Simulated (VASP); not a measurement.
# Al16H47 (a cell with a defect) in VASP: a series of runs, part 2 of 2

VASP 6.6.1. The steps go on from the part before.

### Step 3. Single point, HSE06

File POSCAR:

```
Al16H47
1.0
    9.0210275700      0.0000000000      0.0000000000
    0.0000000000      9.0210275700      0.0000000000
    0.0000000000      0.0000000000      9.0210275700
Al H
16 47
Direct
    0.1284374300      0.3805671000      0.8694061600
    0.1175931800      0.8678328700      0.3776008400
    0.6406712500      0.3897220900      0.3749831400
    0.6228142700      0.8751771200      0.8815120800
    0.3776156500      0.1265073000      0.8815175500
    0.3597856600      0.6119137000      0.3749425400
    0.8828643100      0.1337838300      0.3775722200
    0.8719779100      0.6211176600      0.8694493400
    0.3598996300      0.3570496900      0.6135806700
    0.3757756000      0.8751421600      0.1346015300
    0.8784467100      0.3720825200      0.1175171400
    0.8706088700      0.8885730800      0.6274711400
    0.1298085300      0.1130694300      0.6274864600
    0.1220191600      0.6296054400      0.1174726700
    0.6246740900      0.1265417800      0.1345850800
    0.6405117900      0.6445922200      0.6136507300
    0.0002341100      0.0008056700      0.3096416500
    0.0002060300      0.5008483100      0.7910391100
    0.5002070800      0.0008382900      0.8093369500
    0.5002973200      0.5008935500      0.3159057900
    0.0001989300      0.0008253300      0.7062716100
    0.0002690500      0.5008190700      0.1843183300
    0.5002385900      0.0008369700      0.2061718100
    0.4682496800      0.6307082900      0.5433512600
    0.0030086000      0.3052733700     -0.0104790100
   -0.0154108100      0.8058083400      0.4991864200
    0.5321536400      0.3708137600      0.5433035300
    0.4997932500      0.8028049500      0.0090742300
    0.0158436400      0.1958111900      0.4991824200
   -0.0025783900      0.6964320200     -0.0104630800
    0.5006412500      0.1988835800      0.0090668500
    0.3091669800      0.0055499700      0.0108546600
    0.2862056600      0.4669190800      0.4774259400
    0.8077597100      0.0222723000      0.5111574500
    0.8053685500      0.4906603500     -0.0127152000
    0.1926738500     -0.0206578100      0.5112105600
    0.1950795600      0.5110564700     -0.0128072200
    0.6912688200     -0.0038376500      0.0108095300
    0.7142331000      0.5346377600      0.4775701100
    0.2562465100      0.2609825100      0.9398398500
    0.2373714200      0.7328173700      0.4517904500
    0.7631122500      0.2688033100      0.4517649500
    0.7442029400      0.7407311500      0.9398722100
    0.2703637800      0.2150591200      0.5404073500
    0.2471358000      0.7578142500      0.0569141200
    0.7533172200      0.2438923400      0.0569298400
    0.7300656600      0.7865483000      0.5404120300
    0.2679731400      0.4547689000      0.7430893000
    0.2494789800      0.9380208900      0.2617326400
    0.7508858800      0.4491873500      0.2358428300
    0.7504929300      0.9492320800      0.7595483600
    0.2499054900      0.0524323400      0.7595906700
    0.2496179400      0.5524964200      0.2357620500
    0.7509777500      0.0636188100      0.2616912800
    0.7323844800      0.5468914400      0.7432222800
    0.4440292000      0.2500605300      0.7492567000
    0.4399684600      0.7493583500      0.2679782400
    0.9519057400      0.2540466200      0.2479276500
    0.9269924000      0.7430498100      0.7357819100
    0.0733947200      0.2585945800      0.7357860500
    0.0485777200      0.7475689700      0.2479514200
    0.5604845400      0.2523331700      0.2679518000
    0.5563951400      0.7516194900      0.7492735100
```

File INCAR.step1:

```
PREC = Accurate
ENCUT = 520
EDIFF = 1E-5
ISMEAR = 0
SIGMA = 0.01
LREAL = Auto
LASPH = T
NELM = 60
ALGO = Normal
ISIF = 2
LWAVE = T
LCHARG = F
GGA = PE
NELECT = 94.0
NBANDS = 84
LUSENCCL = F
```

File INCAR.step2:

```
PREC = Accurate
ENCUT = 520
EDIFF = 1E-7
ISMEAR = 0
SIGMA = 0.01
LREAL = Auto
LASPH = T
NELM = 60
ALGO = Normal
ISIF = 2
LWAVE = F
LCHARG = F
GGA = PE
LHFCALC = T
HFSCREEN = 0.2079
PRECFOCK = Fast
ISTART = 1
NELECT = 94.0
NBANDS = 84
LUSENCCL = F
```

File KPOINTS:

```
regular mesh
0
Gamma
  1 1 1
```

Potentials or basis: VASP PAW PBE potentials, release 64 (Al, H).

Command:

```bash
> cat potpaw_PBE.64/Al/POTCAR potpaw_PBE.64/H/POTCAR > POTCAR
> cp INCAR.step1 INCAR
> mpirun -np 1 vasp_gam > vasp.out
> cp INCAR.step2 INCAR
> mpirun -np 1 vasp_gam > vasp.out
```

Wall time 4.1 min (1 × NVIDIA H100 80GB with 1 thread of AMD EPYC 7R13 (Zen 3), shared host); peak memory 1.5 GiB.

It converged, with:

* Free energy: -251.6139 eV
* Largest force: 0.152 eV/Å

Forces on the atoms (eV/Å):
```
Al  -0.020 -0.028  0.051
Al  -0.014  0.018 -0.010
Al   0.031  0.052 -0.050
Al   0.007  0.009  0.016
Al  -0.007 -0.007  0.015
Al  -0.031 -0.053 -0.049
Al   0.015 -0.017 -0.010
Al   0.021  0.029  0.048
Al  -0.027 -0.076 -0.067
Al  -0.014  0.027 -0.009
Al   0.001  0.001  0.002
Al   0.000  0.027  0.011
Al   0.002 -0.029  0.011
Al   0.001 -0.001  0.002
Al   0.014 -0.025 -0.008
Al   0.027  0.075 -0.068
H    0.000  0.000  0.070
H    0.000 -0.001  0.086
H    0.000 -0.001  0.090
H   -0.001 -0.001  0.047
H    0.000 -0.001 -0.096
H    0.000  0.000 -0.083
H   -0.001 -0.001 -0.080
H    0.140  0.052  0.026
H   -0.001  0.074  0.007
H    0.015  0.090  0.005
H   -0.138 -0.051  0.024
H   -0.006  0.082 -0.005
H   -0.014 -0.091  0.005
H    0.001 -0.075  0.007
H    0.006 -0.083 -0.005
H    0.065  0.001 -0.009
H    0.066  0.018  0.037
H    0.081 -0.025  0.002
H    0.080  0.036 -0.020
H   -0.081  0.025  0.001
H   -0.081 -0.034 -0.020
H   -0.065 -0.002 -0.009
H   -0.065 -0.017  0.037
H   -0.017 -0.010 -0.063
H    0.025 -0.025 -0.087
H   -0.025  0.026 -0.086
H    0.016  0.012 -0.063
H    0.034  0.100  0.105
H    0.003 -0.025  0.082
H   -0.004  0.025  0.082
H   -0.035 -0.100  0.104
H    0.051 -0.101 -0.076
H   -0.004 -0.068 -0.008
H   -0.001 -0.082  0.030
H    0.004 -0.080 -0.024
H   -0.004  0.080 -0.024
H    0.000  0.081  0.030
H    0.003  0.069 -0.008
H   -0.051  0.102 -0.077
H   -0.072  0.011 -0.004
H   -0.058 -0.024  0.017
H   -0.088 -0.008  0.006
H   -0.074  0.007  0.021
H    0.074 -0.007  0.021
H    0.088  0.008  0.006
H    0.058  0.023  0.018
H    0.071 -0.012 -0.004
```

Levels at points of the mesh, in eV from the Fermi level:
```csv
k point,band 43,band 44,band 45,band 46,band 47,band 48,band 49,band 50,band 51,band 52
"(0.00, 0.00, 0.00)",-1.46,-1.35,-1.31,-0.46,-0.06,4.00,4.11,4.14,4.19,4.22
```

Caveat: the k points lie up to 0.70 Å⁻¹ apart; the cell carries a net charge on a neutralising background, which shifts energy and pressure; the cell is charged against a uniform background, so pressure and absolute levels hang on convention; the PAW data sets were made with another functional, which shifts forces and pressure a little.
